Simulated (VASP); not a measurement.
# SnAs (Fm-3m) in VASP: band structure with PBEsol

Aim: the band structure of SnAs with PBEsol.

Everything below comes from runs of VASP 6.6.1. Logs are shortened: lines on timing, memory, paths and dates and some standing lists are left out, and cuts for length are marked.

## Step 1: The structure

The structure is cubic, space group Fm-3m (No. 225). Conventional cell: a = 5.712 Å, b = 5.712 Å, c = 5.712 Å, α = 90.00°, β = 90.00°, γ = 90.00°. Sn (site symmetry m-3m) has 6 As at 2.86 Å as nearest neighbours. As (site symmetry m-3m) has 6 Sn at 2.86 Å as nearest neighbours.

## Step 2: Band structure, PBEsol

INCAR

```
  PREC = Accurate
  ENCUT = 520
  EDIFF = 1E-6
  ISMEAR = 0
  SIGMA = 0.1
  LREAL = F
  LASPH = T
  NELM = 60
  ALGO = Normal
  ISIF = 2
  LWAVE = F
  LCHARG = F
  GGA = PS
  NBANDS = 16
```

KPOINTS

```
Automatic mesh
0
Gamma
  12 12 12
```

POSCAR

```
SnAs
1.0
    0.0000000000      2.8559850000      2.8559850000
    2.8559850000      0.0000000000      2.8559850000
    2.8559850000      2.8559850000      0.0000000000
Sn As
1 1
Direct
    0.0000000000      0.0000000000      0.0000000000
    0.5000000000      0.5000000000      0.5000000000
```

KPOINTS_OPT

```
path GXWKGLUWLK,UX
20
line-mode
reciprocal
 0.0000000000  0.0000000000  0.0000000000  G
 0.5000000000  0.0000000000  0.5000000000  X

 0.5000000000  0.0000000000  0.5000000000  X
 0.5000000000  0.2500000000  0.7500000000  W

 0.5000000000  0.2500000000  0.7500000000  W
 0.3750000000  0.3750000000  0.7500000000  K

 0.3750000000  0.3750000000  0.7500000000  K
 0.0000000000  0.0000000000  0.0000000000  G

 0.0000000000  0.0000000000  0.0000000000  G
 0.5000000000  0.5000000000  0.5000000000  L

 0.5000000000  0.5000000000  0.5000000000  L
 0.6250000000  0.2500000000  0.6250000000  U

 0.6250000000  0.2500000000  0.6250000000  U
 0.5000000000  0.2500000000  0.7500000000  W

 0.5000000000  0.2500000000  0.7500000000  W
 0.5000000000  0.5000000000  0.5000000000  L

 0.5000000000  0.5000000000  0.5000000000  L
 0.3750000000  0.3750000000  0.7500000000  K

 0.6250000000  0.2500000000  0.6250000000  U
 0.5000000000  0.0000000000  0.5000000000  X
```

Potentials or basis: VASP PAW PBE potentials, release 64 (Sn_d, As).

On the command line:

```console
> cat potpaw_PBE.64/Sn_d/POTCAR potpaw_PBE.64/As/POTCAR > POTCAR
> mpirun -np 1 vasp_std > vasp.out
```

OUTCAR:

```text
PREC = Accurate
   ENCUT = 520
   EDIFF = 1E-6
   ISMEAR = 0
   LREAL = F
   LASPH = T
   NELM = 60
   ISIF = 2
   GGA = PS

 ion  position               nearest neighbor table
   1  0.000  0.000  0.000-   2 2.86   2 2.86   2 2.86   2 2.86   2 2.86   2 2.86
   2  0.500  0.500  0.500-   1 2.86   1 2.86   1 2.86   1 2.86   1 2.86   1 2.86

  LATTYP: Found a face centered cubic cell.
 ALAT       =     5.7119700000

  Lattice vectors:

 A1 = (   0.0000000000,   2.8559850000,   2.8559850000)
 A2 = (   2.8559850000,   0.0000000000,   2.8559850000)
 A3 = (   2.8559850000,   2.8559850000,   0.0000000000)

Analysis of symmetry for initial positions (statically):
=====================================================================
 Subroutine PRICEL returns:
 Original cell was already a primitive cell.

 Routine SETGRP: Setting up the symmetry group for a
 face centered cubic supercell.

 Subroutine GETGRP returns: Found 48 space group operations
 (whereof 48 operations were pure point group operations)
 out of a pool of 48 trial point group operations.

The static configuration has the point symmetry O_h .

Analysis of symmetry for dynamics (positions and initial velocities):
=====================================================================
 Subroutine PRICEL returns:
 Original cell was already a primitive cell.

 Routine SETGRP: Setting up the symmetry group for a
 face centered cubic supercell.

 Subroutine GETGRP returns: Found 48 space group operations
 (whereof 48 operations were pure point group operations)
 out of a pool of 48 trial point group operations.

The dynamic configuration has the point symmetry O_h .

 Subroutine INISYM returns: Found 48 space group operations
 (whereof 48 operations are pure point group operations),
 and found     1 'primitive' translations

----------------------------------------------------------------------------------------

                                     Primitive cell

  volume of cell :      46.5905

  direct lattice vectors                    reciprocal lattice vectors
     0.000000000  2.855985000  2.855985000    -0.175070948  0.175070948  0.175070948
     2.855985000  0.000000000  2.855985000     0.175070948 -0.175070948  0.175070948
     2.855985000  2.855985000  0.000000000     0.175070948  0.175070948 -0.175070948

  length of vectors
     4.038972721  4.038972721  4.038972721     0.303231776  0.303231776  0.303231776

  position of ions in fractional coordinates (direct lattice)
     0.000000000  0.000000000  0.000000000
     0.500000000  0.500000000  0.500000000

  ion indices of the primitive-cell ions
   primitive index   ion index
                 1           1
                 2           2

----------------------------------------------------------------------------------------

 KPOINTS: Automatic mesh

Automatic generation of k-mesh.
 Grid dimensions read from file:
 generate k-points for:   12   12   12

 Generating k-lattice:

  Cartesian coordinates                     Fractional coordinates (reciprocal lattice)
    -0.014589246  0.014589246  0.014589246     0.083333333  0.000000000  0.000000000
     0.014589246 -0.014589246  0.014589246     0.000000000  0.083333333  0.000000000
     0.014589246  0.014589246 -0.014589246     0.000000000  0.000000000  0.083333333

  Length of vectors
     0.025269315  0.025269315  0.025269315

  Shift w.r.t. Gamma in fractional coordinates (k-lattice)
     0.000000000  0.000000000  0.000000000

 Subroutine IBZKPT returns following result:
 ===========================================

 Found     72 irreducible k-points:

 Following reciprocal coordinates:
            Coordinates               Weight
  0.000000  0.000000  0.000000      1.000000
  0.083333  0.000000  0.000000      8.000000
  0.166667  0.000000  0.000000      8.000000
  0.250000  0.000000  0.000000      8.000000
  0.333333  0.000000  0.000000      8.000000
  0.416667  0.000000  0.000000      8.000000
[... 16 lines left out ...]
  0.500000  0.166667  0.000000     24.000000
 -0.416667  0.166667  0.000000     24.000000
 [... further k-points ...]
   k-points           NKPTS =     72   k-points in BZ     NKDIM =     72   number of bands    NBANDS=     16
   number of dos      NEDOS =    301   number of ions     NIONS =      2
   total plane-waves  NPLWV =  27000
   dimension x,y,z NGX =    30 NGY =   30 NGZ =   30
   dimension x,y,z NGXF=    60 NGYF=   60 NGZF=   60
   ions per type =               1   1
   NGX,Y,Z   is equivalent  to a cutoff of  12.35, 12.35, 12.35 a.u.
   NGXF,Y,Z  is equivalent  to a cutoff of  24.70, 24.70, 24.70 a.u.
 SYSTEM =  unknown system
   PREC   = accura    normal or accurate (medium, high low for compatibility)
   ISTART =      0    job   : 0-new  1-cont  2-samecut
   ICHARG =      2    charge: 1-file 2-atom 10-const
   ISPIN  =      1    spin polarized calculation?
   LNONCOLLINEAR =      F non collinear calculations
   LSORBIT =      F    spin-orbit coupling
   LASPH  =      T    aspherical Exc in radial PAW
   ENCUT  =  520.0 eV  38.22 Ry    6.18 a.u.   7.51  7.51  7.51*2*pi/ulx,y,z
   NELM   =     60;   NELMIN=  2; NELMDL= -5     # of ELM steps
   EDIFF  = 0.1E-05   stopping-criterion for ELM
   LREAL  =      F    real-space projection
   EDIFFG = 0.1E-04   stopping-criterion for IOM
   NSW    =      0    number of steps for IOM
   IBRION =     -1    ionic relax: 0-MD 1-quasi-New 2-CG
   NFREE  =      0    steps in history (QN), initial steepest desc. (CG)
   ISIF   =      2    stress and relaxation
   ISYM   =      2    0-nonsym 1-usesym 2-fastsym
   POTIM  = 0.5000    time-step for ionic-motion
   TEBEG  =    0.0;   TEEND  =   0.0 temperature during run
   PSTRESS=    0.0 pullay stress
   NELECT =      19.0000    total number of electrons
   NUPDOWN=      -1.0000    fix difference up-down
   EMIN   =  10.00;   EMAX   =-10.00  energy-range for DOS
   EFERMI =   0.00;   METHOD = LEGACY
   ISMEAR =     0;   SIGMA  =   0.10  broadening in eV -4-tet -1-fermi 0-gaus
   EFERMI_NEDOS =   21; number of points for ismear=-14 and -15
   IALGO  =     38    algorithm
   IMIX   =      4    mixing-type and parameters
     AMIX     =   0.40;   BMIX     =  1.00
     AMIX_MAG =   1.60;   BMIX_MAG =  1.00
  volume/ion in A,a.u.               =      23.30       157.20
  Fermi-wavevector in a.u.,A,eV,Ry     =   1.214023  2.294170 20.052959  1.473851
  Thomas-Fermi vector in A             =   2.349456
   LORBIT       =      0    0 simple, 1 ext, 2 COOP (PROOUT), +10 PAW based schemes
   GGA     = PS    functional components
   LHFCALC =     F    Hartree Fock is set to
   AEXX    =    0.0000 exact exchange contribution
   IVDW    =     0    specifies the selected vdW correction
   LEPSILON=     F    determine dielectric tensor
   LRPA    =     F    only Hartree local field effects (RPA)
 non-spin polarized calculation
 Gauss-broadening in eV      SIGMA  =   0.10
  energy-cutoff  :      520.00
  volume of cell :       46.59
 maximum number of plane-waves:      1283
   NGX = 15   NGY = 15   NGZ = 15

 number of electron      18.9999991 magnetization

 Free energy of the ion-electron system (eV)
  ---------------------------------------------------
  ext. energy  EPLUGINS =         0.00000000
  ---------------------------------------------------
  free energy    TOTEN  =        -9.55163755 eV

  energy without entropy =       -9.54971394  energy(sigma->0) =       -9.55067574

 E-fermi :   7.0234     XC(G=0): -10.4914

 val. band max:        6.9847894829   @ k =  -0.4167   0.2500   0.0833
 cond. band min:       7.1186329052   @ k =   0.2500   0.1667   0.0000
 fundamental gap:      0.1338434223
 Fermi energy:         7.0234255642

 k-point     1 :       0.0000    0.0000    0.0000
  band No.  band energies     occupation
      1     -14.4739      2.00000
      2     -14.4739      2.00000
      3     -14.4626      2.00000
      4     -14.4626      2.00000
      5     -14.4626      2.00000
      6      -6.2498      2.00000
[... 8 lines left out ...]
     15      12.9840      0.00000
     16      12.9840      0.00000

 k-point     2 :       0.0833    0.0000    0.0000
  band No.  band energies     occupation
      1     -14.4747      2.00000
      2     -14.4747      2.00000
      3     -14.4624      2.00000
      4     -14.4613      2.00000
      5     -14.4613      2.00000
      6      -6.1658      2.00000
[... 8 lines left out ...]
     15      13.2018      0.00000
     16      13.2018      0.00000

 k-point     3 :       0.1667    0.0000    0.0000
  band No.  band energies     occupation
      1     -14.4771      2.00000
      2     -14.4771      2.00000
      3     -14.4617      2.00000
      4     -14.4574      2.00000
      5     -14.4574      2.00000
      6      -5.9168      2.00000
[... 8 lines left out ...]
     15      13.7265      0.00000
     16      13.7265      0.00000

 k-point     4 :       0.2500    0.0000    0.0000
  band No.  band energies     occupation
      1     -14.4810      2.00000
      2     -14.4810      2.00000
      3     -14.4609      2.00000
      4     -14.4515      2.00000
      5     -14.4515      2.00000
      6      -5.5136      2.00000
[... 8 lines left out ...]
     15      14.5435      0.00000
     16      14.5435      0.00000
[... 324 lines left out ...]
 k-point    22 :       0.4167    0.1667    0.0000
  band No.  band energies     occupation
      1     -14.4968      2.00000
      2     -14.4771      2.00000
      3     -14.4618      2.00000
      4     -14.4446      2.00000
      5     -14.4389      2.00000
      6      -4.5365      2.00000
[... 8 lines left out ...]
     15      17.4293      0.00000
     16      17.9033      0.00000

 k-point    23 :       0.5000    0.1667    0.0000
  band No.  band energies     occupation
      1     -14.4970      2.00000
      2     -14.4809      2.00000
      3     -14.4581      2.00000
      4     -14.4436      2.00000
      5     -14.4373      2.00000
      6      -4.0530      2.00000
[... 8 lines left out ...]
     15      17.6237      0.00000
     16      18.1218      0.00000

 k-point    24 :      -0.4167    0.1667    0.0000
  band No.  band energies     occupation
      1     -14.4946      2.00000
      2     -14.4837      2.00000
      3     -14.4557      2.00000
      4     -14.4434      2.00000
      5     -14.4390      2.00000
      6      -3.9581      2.00000
[... 8 lines left out ...]
     15      16.3823      0.00000
     16      16.7083      0.00000

 [... further k-points ...]

------------------------ aborting loop because EDIFF is reached ----------------------------------------

  FORCE on cell =-STRESS in cart. coord.  units (eV):
  Direction    XX          YY          ZZ          XY          YZ          ZX
  --------------------------------------------------------------------------------------
  -------------------------------------------------------------------------------------
  Total        0.0251135      0.0251135      0.0251135     -0.0000000     -0.0000000      0.0000000
  in kB        0.8636135      0.8636135      0.8636135     -0.0000000     -0.0000000      0.0000000
  external PRESSURE =       0.8636135 kB  Pullay stress =       0.0000000 kB

 VOLUME and BASIS-vectors are now :
 -----------------------------------------------------------------------------
  energy-cutoff  :      520.00
  volume of cell :       46.59
      direct lattice vectors                 reciprocal lattice vectors
     0.000000000  2.855985000  2.855985000    -0.175070948  0.175070948  0.175070948
     2.855985000  0.000000000  2.855985000     0.175070948 -0.175070948  0.175070948
     2.855985000  2.855985000  0.000000000     0.175070948  0.175070948 -0.175070948

 POSITION                                       TOTAL-FORCE (eV/Angst)
 -----------------------------------------------------------------------------------
      0.00000      0.00000      0.00000        -0.000000     -0.000000      0.000000
      2.85598      2.85598      2.85598         0.000000      0.000000     -0.000000
 -----------------------------------------------------------------------------------
    total drift:                               -0.000000      0.000000      0.000000

  FREE ENERGIE OF THE ION-ELECTRON SYSTEM (eV)
  ---------------------------------------------------
  free  energy   TOTEN  =        -9.5516375540 eV

  energy  without entropy=       -9.5497139360  energy(sigma->0) =       -9.55067574
```

Run time: 2.1 min. Hardware: 1 thread of Intel Xeon Platinum 8488C (Sapphire Rapids), shared host; peak memory 0.23 GiB.

What came out:

| Property | Result |
| --- | --- |
| Free energy | -9.5516 eV |
| Pressure | 0.1 GPa |
| Band gap along the path | none (metal or under the smearing width) |

Levels at the corners of the path, in eV from the Fermi level:
| point | band 8 | band 9 | band 10 | band 11 | band 12 | band 13 |
| --- | --- | --- | --- | --- | --- | --- |
| Γ | -1.13 | -1.13 | -1.13 | 5.46 | 5.46 | 5.46 |
| X | -5.59 | -3.37 | -3.37 | 2.62 | 7.53 | 7.53 |
| X | -5.59 | -3.37 | -3.37 | 2.62 | 7.53 | 7.53 |
| W | -4.92 | -4.92 | 0.89 | 2.13 | 5.91 | 5.91 |
| W | -4.92 | -4.92 | 0.89 | 2.13 | 5.91 | 5.91 |
| K | -5.39 | -2.73 | -1.86 | 4.47 | 5.02 | 6.13 |
| K | -5.39 | -2.73 | -1.86 | 4.47 | 5.02 | 6.13 |
| Γ | -1.13 | -1.13 | -1.13 | 5.46 | 5.46 | 5.46 |
| Γ | -1.13 | -1.13 | -1.13 | 5.46 | 5.46 | 5.46 |
| L | -0.65 | -0.65 | 0.80 | 1.31 | 1.31 | 2.36 |
| L | -0.65 | -0.65 | 0.80 | 1.31 | 1.31 | 2.36 |
| U | -5.39 | -2.73 | -1.86 | 4.47 | 5.02 | 6.13 |
| U | -5.39 | -2.73 | -1.86 | 4.47 | 5.02 | 6.13 |
| W | -4.92 | -4.92 | 0.89 | 2.13 | 5.91 | 5.91 |
| W | -4.92 | -4.92 | 0.89 | 2.13 | 5.91 | 5.91 |
| L | -0.65 | -0.65 | 0.80 | 1.31 | 1.31 | 2.36 |
| L | -0.65 | -0.65 | 0.80 | 1.31 | 1.31 | 2.36 |
| K | -5.39 | -2.73 | -1.86 | 4.47 | 5.02 | 6.13 |
| U | -5.39 | -2.73 | -1.86 | 4.47 | 5.02 | 6.13 |
| X | -5.59 | -3.37 | -3.37 | 2.62 | 7.53 | 7.53 |

Caveat: the PAW data sets were made with another functional, which shifts forces and pressure a little; spin-orbit coupling is left out, which moves the levels of the heavy elements.
